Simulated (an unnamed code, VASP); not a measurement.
# Te2Pt (Moncheite): VASP beside the unnamed code

Aim: how closely do two programs agree when they are given the same cell, functional and k mesh? The cell is taken from a series of runs on this material, whose earlier steps may have relaxed, scaled, displaced or heated it; both programs get it as it stands.

Program: the unnamed code. Level of theory: plane waves, with VASP 6.6.1 beside it; PBE with D4. Results are calculated unless marked as measured.

**1. Starting point**

It takes space group P-3m1 (No. 164, trigonal). Conventional cell: a = 4.010 Å, b = 4.010 Å, c = 5.201 Å, α = 90.00°, β = 90.00°, γ = 120.00°. Te has 3 Pt at 2.66 Å nearest. Pt has 6 Te at 2.66 Å nearest. Farther neighbours and most contacts between anions are not listed.

Coordinates:

```cif
data_structure
_symmetry_space_group_name_H-M 'P 1'
_symmetry_Int_Tables_number 1
_cell_length_a 4.0100
_cell_length_b 4.0100
_cell_length_c 5.2010
_cell_angle_alpha 90.000
_cell_angle_beta 90.000
_cell_angle_gamma 120.000
_cell_volume 72.43
loop_
_atom_site_label
_atom_site_type_symbol
_atom_site_fract_x
_atom_site_fract_y
_atom_site_fract_z
_atom_site_occupancy
Te1 Te 0.33333 0.66667 0.25000 1
Te2 Te 0.66667 0.33333 0.75000 1
Pt3 Pt 0.00000 0.00000 0.00000 1
```

**2. The unnamed code: relaxation of cell and atoms, PBE with D4**

The unnamed code runs on its default PAW (the set named soft_2) files.

The relaxed volume is the usual yardstick between codes: in a stiff, nearly cubic crystal its relative difference is about their pressure difference at one cell divided by the bulk modulus.

input.yaml reads:

```yaml
crystal:
  lattice:
    - [4.01, 0.0, 0.0]
    - [-2.005, 3.4727618692, 0.0]
    - [0.0, 0.0, 5.201]
  atoms:
    - { symbol: Te, position: [0.3333333333, 0.6666666667, 0.25] }
    - { symbol: Te, position: [0.6666666667, 0.3333333333, 0.75] }
    - { symbol: Pt, position: [0.0, 0.0, 0.0] }
kpoints:
  mp_grid: { grid: [12, 12, 8] }
hamiltonian:
  xc: pbe
  dispersion: d4
scf:
  occupations: { method: gaussian, width: 0.1 }
output:
  forces: true
  stress: true
  eigenvalues: true
relax:
  adjacent_minimum: "off"
  f_tol: 0.005
  max_steps: 60
  cell: { stress_tol: 0.03 }
```

On the command line:

```sh
> dft run input.yaml --threads 4 --pin off --max-ram 8192MiB --backend cpu --events-out ev --progress --plain --runs-dir out
```

Numbers of over 12 decimals in the logs are rounded to 6 here.

The program printed:

```text
Engine: dft, x86_64-unknown-linux-gnu
Pseudopotentials: kind: paw
Pseudopotential: Te, paw, valence charge 16, recommended cutoff 420 eV (normal), Te.paw
Pseudopotential: Pt, paw, valence charge 18, recommended cutoff 420 eV (normal), Pt.paw
Functional definition: PBE
  parameter kappa = 0.804
  parameter beta = 0.066725
  exchange = pbe_x(kappa = kappa, mu = beta*pi^2/3)
  correlation = pbe_c(beta = beta)
Crystal: 3 atoms, lattice volume = 72.428 Å³
Basis set: ecut = 420 eV, 1409 PW (Γ), exchange–correlation on 54×54×72 points (8 copies of the dense FFT grid, shifted against one another)
Bands: 30, of which v1, the nominal top of the filled ones, is band 25 counted from 1 (24 counted from 0)
Symmetry: 12 space group operations
Space group: P-3m1 (ITA 164), of the structure as read, at distance tolerance 4.2e-5 Å
k-points: 131 of 1152
Non-local potential: Te, projectors of the file, l = 0: 2, l = 1: 2, l = 2: 2, l = 3: 2
Non-local potential: Pt, projectors of the file, l = 0: 3, l = 1: 2, l = 2: 2, l = 3: 1
PAW form: soft (Blöchl's): semilocal exchange-correlation on the pseudo side does not see the compensation charge
PAW one-centre angular grid: Te, 590 points (default); XC on 64 Gauss nodes
PAW one-centre angular grid: Pt, 590 points (default); XC on 64 Gauss nodes
Initial density: superposition of atomic densities (neutral atoms: chi_scale 0, normalization atom), corrected by the library's trained network
Initial wavefunctions: pseudopotential atomic-orbital guess
Functional: x = pbe(κ = 0.804, μ = 0.219515), c = pbe(β = 0.066725)
SCF iter   1: F=—  HF=-26485.749610 eV  |F-HF|=—  |Δ(HF+E_count)|=         —  Δρ=2.53e-3  dr2=5.17e-3  ethr=1.77e-3  ⟨swp⟩=6.3  Hψ=16921  notcnv=0
preconditioner: auto → LDOS  [metal: Δε(μ)=0.022 eV  Ē_g=9.188 eV  σ=0.100 eV  W_gap=0.12  n_scr=22 (ndim 8)  ℏωp=20.5 eV  f_vac=0.015  D(μ)=1.07/eV (n_scr^D=2)  β→1.0]
SCF iter   2: F=—  HF=-26485.750867 eV  |F-HF|=—  |Δ(HF+E_count)|=   1.26e-3  Δρ=2.00e-3  dr2=4.72e-3  ethr=1.03e-5  ⟨swp⟩=2.0  Hψ=8394  notcnv=0  defer=13
SCF iter   3: F=—  HF=-26485.749325 eV  |F-HF|=—  |Δ(HF+E_count)|=   1.54e-3  Δρ=2.93e-4  dr2=6.26e-5  ethr=9.44e-6  ⟨swp⟩=2.0  Hψ=6587  notcnv=0  defer=13
SCF iter   4: F=—  HF=-26485.749323 eV  |F-HF|=—  |Δ(HF+E_count)|=   2.52e-6  Δρ=6.23e-5  dr2=1.69e-6  ethr=1.25e-7  ⟨swp⟩=2.0  Hψ=6597  notcnv=0  defer=13
iter 5 did not close the SCF: its close was put off for the readings that it lacked (scf_convergence_deferred on its scf_iter line)
SCF iter   5: F=-26485.749327 eV  HF=-26485.749326 eV  |F-HF|=7.63e-8  |Δ(HF+E_count)|=   3.69e-6  Δρ=1.15e-5  dr2=6.90e-8  ethr=3.38e-9  ⟨swp⟩=2.0  Hψ=5297  notcnv=0  defer=13
SCF iter   6: F=-26485.749327 eV  HF=-26485.749327 eV  |F-HF|=2.36e-9  |Δ(HF+E_count)|=   1.05e-7  Δρ=2.42e-6  dr2=3.16e-9  ethr=1.38e-10  ⟨swp⟩=6.3  Hψ=17675  notcnv=0
SCF 1 converged in 6 iterations: F = -26485.749327 eV  dr2 = 3.16e-9
  greatest PAW one-centre occupation: 1.000 electrons in one spin orbital (limit 2), on the Pt atom at site 2 (counted from 0), in its partial waves of l = 0
relax step   1: F+E_penalty+E_count = -26485.74932657 eV  Δ(F+E_penalty+E_count) = +0.000e0 eV  max|allowed force component| = 1.047e0 eV/Å  Δτ_max = 0.0000 Å  P = +4.878 GPa  Ω = 72.428 Å³  (6 SCF iters, dr2 threshold 1.00e-7 eV, accepted)
[...]
relax step   4: F+E_penalty+E_count = -26485.84763222 eV  Δ(F+E_penalty+E_count) = -2.799e-3 eV  max|allowed force component| = 2.504e-2 eV/Å  Δτ_max = 0.0033 Å  P = -0.045 GPa  Ω = 72.477 Å³  energy of the carried Pulay correction = -1.324e-5 eV  (6 SCF iters, dr2 threshold 3.00e-7 eV, accepted)
[...]
relax step   5: F+E_penalty+E_count = -26485.84778217 eV  Δ(F+E_penalty+E_count) = -1.500e-4 eV  max|allowed force component| = 4.945e-3 eV/Å  Δτ_max = 0.0027 Å  P = -0.012 GPa  Ω = 72.481 Å³  energy of the carried Pulay correction = -1.444e-5 eV  (5 SCF iters, dr2 threshold 8.20e-8 eV, accepted)
[...]
relax step   6: F+E_penalty+E_count = -26485.84779643 eV  Δ(F+E_penalty+E_count) = -1.426e-5 eV  max|allowed force component| = 4.875e-3 eV/Å  Δτ_max = 0.0000 Å  P = -0.014 GPa  Ω = 72.481 Å³  stress off target by 1.40e-2 GPa  SCF on the basis re-selected at this cell (its energy is not comparable with the rows above)  (7 SCF iters)
basis re-selected at this cell: Δ(F+E_penalty+E_count) = -1.426e-5 eV, ΔP = -0.001 GPa vs the last step (what re-selecting the basis moved, of the pressure what is left beyond the Pulay correction that the steps carried, after the strain that the cell walked since its last selection, with what the two solves' SCF thresholds leave and, on support functions, any second-order correction that the steps lacked; it is no measure of the basis error at this ecutwfc). The dense FFT grid was sized anew with the basis: this SCF ran on 30×30×36 points, the steps before it on 27×27×36, so part of this shift can come from that change (see relax.cell in the input reference). [rest of the remark cut]
SCF converged after 7 iterations
Free energy (F): -26485.847796 eV
Harris-Foulkes:  -26485.847796 eV  (|F-HF|=0.00e0)
Internal energy: -26485.840940 eV  (E = F + TS)
E sigma→0 (E₀):  -26485.844368 eV
Entropy (-TS):   -0.006857 eV (-2.286 meV/atom)
Fermi energy:    13.990528 eV
--- Per-component energies (eV) ---
  E_band       = -686.508124
  E_kinetic    = 1001.595323
  E_local      = -4344.973706  (includes V_loc(G=0)·N_el)
  E_nonlocal   = -421.352571
  E_hartree    = 2320.552123
  E_xc         = -511.972895
  E_vxc        = -513.356368  (∫ρ·V_xc dr)
  E_paw        = -18779.312076  (= ΣΔE_a)
  E_vpaw       = -1049.524923  (= ΣTr[D̂ρ^β])
  E_aug_tail   = -0.000137  (compensation charges beyond the density's cutoff)
  E_ewald      = -5748.573773
  E_disp       = -1.803227  (pairwise vdW)
  E_smearing   = -0.006857  (= −TS)
  E_closure    = 0.000000  (closes the sum)
  Σ components = -26485.847796   (vs F -26485.847796, Δ=0.00e0)
--- Forces (eV/Å), atoms counted from 1 ---
  atom   1  Te    -0.00000000     0.00000000     0.00487537
  atom   2  Te    -0.00000000    -0.00000000    -0.00487537
  atom   3  Pt    -0.00000000     0.00000000     0.00000000
  max |Σ_I F_I| component: 1.30e-18 eV/Å
--- Stress (GPa, compression-positive) ---
       -0.014034      -0.000000      -0.000000
       -0.000000      -0.014034       0.000000
       -0.000000       0.000000      -0.012748
  P = ⅓ Tr σ = -0.0136 GPa (-0.136 kbar)
--- Band table (eV; the first three rows and the last of 131) ---
  k-point 0: bands = [... 21 lower, 11.3505, 13.5107, 13.5107, 14.7672, 14.7672, 15.5920, 16.6179, 18.1957, ... 1 higher]
  k-point 1: bands = [... 21 lower, 11.3705, 13.3262, 13.3262, 15.0108, 15.0108, 15.1417, 16.7345, 18.5480, ... 1 higher]
  k-point 2: bands = [... 21 lower, 11.4347, 12.9999, 12.9999, 14.1861, 15.5103, 15.5103, 17.1602, 19.1535, ... 1 higher]
  k-point 130: bands = [... 21 lower, 10.0563, 10.5833, 11.3214, 11.3214, 16.6862, 16.6862, 19.8820, 20.8705, ... 1 higher]
--- Relaxed structure (5 steps of the walk, 4 accepted, 1 SCFs on fresh bases) ---
  F+E_penalty+E_count = -26485.84779643 eV   max|allowed force component| = 4.875e-3 eV/Å   (the final SCF, on the basis selected at the relaxed cell)
  cell:  # Å, volume = 72.4812 Å³
    - [4.054176, 0, 0]
    - [-2.027088, 3.511020, -1.2772013472946364e-18]
    - [0, -1.91280728638989e-18, 5.092016]
  atoms:
    - { symbol: Te, position: [0.333333, 0.666667, 0.267000] }
    - { symbol: Te, position: [0.666667, 0.333333, 0.733000] }
    - { symbol: Pt, position: [0, 0, 0.0] }
```

Run time: 66 s. Hardware: 4 threads of AMD EPYC 7R43 (Zen 3), shared host; peak memory 0.59 GiB.

Reading the cycles: dr2 is the Hartree energy of the density residual (eV), the measure of convergence; HF is the Harris–Foulkes estimate of the energy, which meets the free energy F at convergence.

**3. VASP: relaxation of cell and atoms, PBE with D4**

The same cell, functional, mesh and smearing now go to VASP, with its own data sets.

Lines of VASP's logs that name or quote its potential files are left out.

INCAR reads:

```
SYSTEM = Te2Pt
PREC = Accurate
ENCUT = 500
EDIFF = 1E-07
NELM = 120
ISMEAR = 0
SIGMA = 0.1
LREAL = .FALSE.
ALGO = Normal
GGA = PE
IVDW = 13
NBANDS = 17
LASPH = .TRUE.
LORBIT = 11
LWAVE = .FALSE.
LCHARG = .FALSE.
ISIF = 3
IBRION = 2
NSW = 80
EDIFFG = -0.005
GGA_COMPAT = .FALSE.
NELMIN = 4
KPAR = 2
```

POSCAR reads:

```
Te2Pt
1.0
    4.0100000000      0.0000000000      0.0000000000
   -2.0050000000      3.4727620000      0.0000000000
    0.0000000000      0.0000000000      5.2010000000
Te Pt
2 1
Direct
    0.3333333813      0.6666667627      0.2500000000
    0.6666666187      0.3333332373      0.7500000000
    0.0000000000      0.0000000000      0.0000000000
```

KPOINTS reads:

```
Automatic mesh
0
Gamma
12 12 8
0 0 0
```

PAW data sets: Te and Pt (PBE family, release 64).

On the command line:

```sh
> mpirun -np 2 vasp_std
```

The program printed:

```text
[banner, memory and clock lines left out]
running    2 mpi-ranks, on    1 nodes
 distrk:  each k-point on    1 cores,    2 groups
 distr:  one band on    1 cores,    1 groups

 POSCAR found type information on POSCAR TePt
 POSCAR found :  2 types and       3 ions
 LDA part: xc-table for (Slater+PW92), standard interpolation
 POSCAR, INCAR and KPOINTS ok, starting setup
 FFT: planning ... GRIDC
 FFT: planning ... GRID_SOFT
 FFT: planning ... GRID
 WAVECAR not read
 entering main loop
       N       E                     dE             d eps       ncg     rms          rms(c)
DAV:   1     0.102286482786E+03    0.10229E+03   -0.91395E+03  4502   0.107E+03
DAV:   2    -0.956923414000E+01   -0.11186E+03   -0.10879E+03  5581   0.198E+02
DAV:   3    -0.137769902704E+02   -0.42078E+01   -0.41581E+01  5303   0.393E+01
DAV:   4    -0.138320221471E+02   -0.55032E-01   -0.55016E-01  5943   0.486E+00
DAV:   5    -0.138330323594E+02   -0.10102E-02   -0.10102E-02  5632   0.564E-01    0.141E+01
DAV:   6    -0.135501038558E+02    0.28293E+00   -0.21913E+00  4639   0.129E+01    0.942E+00
DAV:   7    -0.134573483031E+02    0.92756E-01   -0.52962E-01  4587   0.696E+00    0.398E+00
DAV:   8    -0.134305719534E+02    0.26776E-01   -0.64393E-02  4866   0.224E+00    0.807E-01
DAV:   9    -0.134293945685E+02    0.11774E-02   -0.88343E-03  5057   0.778E-01    0.286E-01
DAV:  10    -0.134295176114E+02   -0.12304E-03   -0.86720E-04  5232   0.196E-01    0.971E-02
DAV:  11    -0.134295177293E+02   -0.11794E-06   -0.69854E-05  5506   0.645E-02    0.677E-02
DAV:  12    -0.134295153322E+02    0.23971E-05   -0.63888E-06  5100   0.193E-02    0.361E-02
DAV:  13    -0.134295153159E+02    0.16286E-07   -0.63694E-06  4661   0.185E-02    0.449E-03
DAV:  14    -0.134295150966E+02    0.21937E-06   -0.11377E-06  5536   0.759E-03    0.987E-04
DAV:  15    -0.134295150915E+02    0.51016E-08   -0.10909E-07  3588   0.235E-03
   1 F= -.15227217E+02 E0= -.15224547E+02  d E =-.152272E+02
[... from here on, the cycles between the ionic steps are left out ...]
   2 F= -.15157333E+02 E0= -.15153865E+02  d E =0.698834E-01
   3 F= -.15288042E+02 E0= -.15285081E+02  d E =-.608255E-01
  10 F= -.15323331E+02 E0= -.15319926E+02  d E =-.209139E-02
  11 F= -.15323581E+02 E0= -.15320169E+02  d E =-.249545E-03
  12 F= -.15323582E+02 E0= -.15320170E+02  d E =-.250802E-03
  13 F= -.15323658E+02 E0= -.15320248E+02  d E =-.759422E-04
  14 F= -.15323674E+02 E0= -.15320263E+02  d E =-.915773E-04
  15 F= -.15323674E+02 E0= -.15320263E+02  d E =-.914554E-04
  16 F= -.15323709E+02 E0= -.15320286E+02  d E =-.348915E-04
  17 F= -.15323745E+02 E0= -.15320314E+02  d E =-.709007E-04
  18 F= -.15323731E+02 E0= -.15320295E+02  d E =0.140166E-04
  19 F= -.15323731E+02 E0= -.15320297E+02  d E =0.137662E-04
 curvature:  -0.67 expect dE=-0.694E-05 dE for cont linesearch -0.222E-09
 trial: gam= 0.48177 g(F)=  0.303E-05 g(S)=  0.726E-05 ort =-0.107E-06 (trialstep = 0.111E+01)
 search vector abs. value=  0.183E-04
 bond charge predicted
       N       E                     dE             d eps       ncg     rms          rms(c)
DAV:   1    -0.135158794777E+02   -0.78238E-03   -0.18051E-03  4704   0.298E-01    0.472E-02
DAV:   2    -0.135158351254E+02    0.44352E-04   -0.27028E-04  4634   0.151E-01    0.329E-02
DAV:   3    -0.135158234888E+02    0.11637E-04   -0.29931E-05  4713   0.514E-02    0.102E-02
DAV:   4    -0.135158205556E+02    0.29333E-05   -0.94186E-06  5194   0.170E-02    0.745E-03
DAV:   5    -0.135158203521E+02    0.20347E-06   -0.63321E-07  5368   0.602E-03    0.771E-03
DAV:   6    -0.135158203714E+02   -0.19303E-07   -0.44951E-08  2356   0.155E-03
  20 F= -.15323734E+02 E0= -.15320294E+02  d E =-.364425E-05
 trial-energy change:   -0.000004  1 .order   -0.000005   -0.000011    0.000001
 step:   0.8804(harm=  1.0089)  dis= 0.00006  next Energy=   -15.323735 (dE=-0.378E-05)
 reached required accuracy - stopping structural energy minimisation
```

From OUTCAR (step 3):

```text
ion  position               nearest neighbor table
   1  0.333  0.667  0.250-   3 2.66   3 2.66   3 2.66   2 3.48   2 3.48   2 3.48   2 3.48   2 3.48
                             2 3.48
   2  0.667  0.333  0.750-   3 2.66   3 2.66   3 2.66   1 3.48   1 3.48   1 3.48   1 3.48   1 3.48
                             1 3.48
   3  0.000  0.000  0.000-   1 2.66   2 2.66   2 2.66   1 2.66   2 2.66   1 2.66

  LATTYP: Found a hexagonal cell.
 ALAT       =     4.0100000000
 C/A-ratio  =     1.2970074813

 Subroutine GETGRP returns: Found 12 space group operations
 (whereof 12 operations were pure point group operations)

The static configuration has the point symmetry D_3d.

 Found    131 irreducible k-points:

   k-points           NKPTS =    131   k-points in BZ     NKDIM =    131   number of bands    NBANDS=     17

   dimension x,y,z NGX =    30 NGY =   30 NGZ =   40
   dimension x,y,z NGXF=    60 NGYF=   60 NGZF=   80

   ENCUT  =  500.0 eV  36.75 Ry    6.06 a.u.   7.31  7.31  9.48*2*pi/ulx,y,z

   NELECT =      22.0000    total number of electrons

 k-points in reciprocal lattice and weights: Automatic mesh
   0.00000000  0.00000000  0.00000000       0.001
   0.08333333  0.00000000  0.00000000       0.005
   0.16666667  0.00000000  0.00000000       0.005
   0.25000000  0.00000000  0.00000000       0.005
   0.33333333 -0.00000000  0.00000000       0.005
   0.41666667  0.00000000  0.00000000       0.005
   0.50000000  0.00000000  0.00000000       0.003
   0.08333333  0.08333333  0.00000000       0.005
   0.16666667  0.08333333  0.00000000       0.010
[...]
0.33333333  0.25000000  0.50000000       0.010
   0.33333333  0.33333333  0.50000000       0.002

 average (electrostatic) potential at core
       1 -86.4108       2 -86.4108       3 -65.8651

 E-fermi :   8.8761

 k-point     1 :       0.0000    0.0000    0.0000
  band No.  band energies     occupation
    ...
      6       5.1883      2.00000
      7       5.1883      2.00000
      8       6.2327      2.00000
      9       8.4000      2.00000
     10       8.4000      2.00000
     11       9.6484      0.00000
     12       9.6484      0.00000
     13      10.4962      0.00000
     14      11.4828      0.00000
     15      13.0857      0.00000
    ...

 k-point     2 :       0.0833    0.0000    0.0000
  band No.  band energies     occupation
    ...
      6       5.1264      2.00000
      7       5.1525      2.00000
      8       6.1405      2.00000
      9       7.8246      2.00000
     10       8.1076      2.00000
     11       9.2037      0.00000
     12       9.9161      0.00000
     13      10.8196      0.00000
     14      11.9468      0.00000
     15      13.4540      0.00000
    ...

 k-point     3 :       0.1667    0.0000    0.0000
  band No.  band energies     occupation
    ...
      7       5.0646      2.00000
      8       5.8238      2.00000
      9       7.0139      2.00000
     10       7.5480      2.00000
     11       8.5114      2.00000
     12      10.3999      0.00000
     13      10.8706      0.00000
     14      12.7536      0.00000
     15      13.6303      0.00000
     16      15.2318      0.00000
    ...

  DFT-D4 for vdW energy calculation

  Edisp (eV):   -1.80791

  Total      -0.00357    -0.00357    -0.00325    -0.00000     0.00000     0.00000
  in kB      -0.07905    -0.07905    -0.07213    -0.00000     0.00000     0.00000
  external pressure =       -0.08 kB  Pullay stress =        0.00 kB

  energy-cutoff  :      500.00
  volume of cell :       72.27
      direct lattice vectors                 reciprocal lattice vectors
     4.050875274 -0.000000000 -0.000000000     0.246860230  0.142524815  0.000000000
    -2.025437637  3.508161029  0.000000000     0.000000000  0.285049629 -0.000000000
    -0.000000000  0.000000000  5.085112475     0.000000000 -0.000000000  0.196652484

 POSITION                                       TOTAL-FORCE (eV/Angst)
 -----------------------------------------------------------------------------------
     -0.00000      2.33877      1.35991         0.000000     -0.000000      0.001099
      2.02544      1.16939      3.72520        -0.000000      0.000000     -0.001099
      0.00000      0.00000      0.00000         0.000000      0.000000      0.000000
 -----------------------------------------------------------------------------------
    total drift:                                0.000000      0.000000      0.000000

  FREE ENERGIE OF THE ION-ELECTRON SYSTEM (eV)
  ---------------------------------------------------
  free  energy   TOTEN  =       -15.3237344048 eV

  energy  without entropy=      -15.3168545786  energy(sigma->0) =      -15.32029449

 reached required accuracy - stopping structural energy minimisation

 total charge
# of ion       s       p       d       tot
------------------------------------------
    1        1.398   1.856   0.075   3.329
    2        1.398   1.856   0.075   3.329
    3        0.671   0.618   8.097   9.386
--------------------------------------------------
tot          3.467   4.330   8.247  16.044

[... 3 further parts left out ...]
```

CONTCAR:

```
Te2Pt
   1.00000000000000
     4.0508752738791483   -0.0000000000000000   -0.0000000000000000
    -2.0254376369395741    3.5081610293627814    0.0000000000000001
    -0.0000000000000000    0.0000000000000000    5.0851124745674792
  Te              Pt
     2     1
Direct
     0.3333333813000010    0.6666667626999967    0.2674304991826485
     0.6666666186999990    0.3333332373000033    0.7325695008173516
     0.0000000000000000    0.0000000000000000    0.0000000000000000
```

The run keeps the 12 symmetry operations of its start, so it cannot find a distortion of lower symmetry.

**4. Comparison**

Known differences besides the potentials themselves: the data sets hold 50 valence electrons in the unnamed code (on its default PAW (the set named soft_2) files) and 22 in VASP; the cutoff is 420 eV in the unnamed code and 500 eV in VASP; the unnamed code adds a Pulay correction to the stress that steers its cell, VASP none. Total energies have different zeros and are not compared.

Both answers:

| quantity | unnamed code | VASP | difference |
| --- | --- | --- | --- |
| volume (Å³) | 72.48 | 72.27 | +0.30 % |
| edge a after relaxation, in the typed setting (Å) | 4.054 | 4.051 | +0.08 % |
| edge c after relaxation, in the typed setting (Å) | 5.092 | 5.085 | +0.14 % |

**5. Summary of results**

| Property | Result |
| --- | --- |
| difference in volume (relaxation of cell and atoms, PBE with D4) | 0.30 % |

What this shows: The difference in volume is 0.30 % (relaxation of cell and atoms, PBE with D4), within the 1.2 % picked in this series as the mark of a large difference, as far as the stopping tolerances let one tell. The data sets hold unlike numbers of valence electrons (50 in the unnamed code and 22 in VASP), so part of the differences may come from the potentials. 1 further pair of this series is not shown here. Such differences can come from data sets, numerical settings and the points named under the comparisons, not from the functional's error against experiment.

[Lines on the potential files, build, host, timing and source positions are cut from VASP's logs without a mark.]

[Logs are printed without paths, hosts, clocks, repeated set-up lines and the standing remarks that a program may print on its own settings, such as how far it seeks lower states.]

[Hosts, paths, dates, database ids (printed as entryN), source tags and the programs' standing remarks are cut or masked in the printed files.]

[VASP runs that did not converge can be left out without a line of their own.]
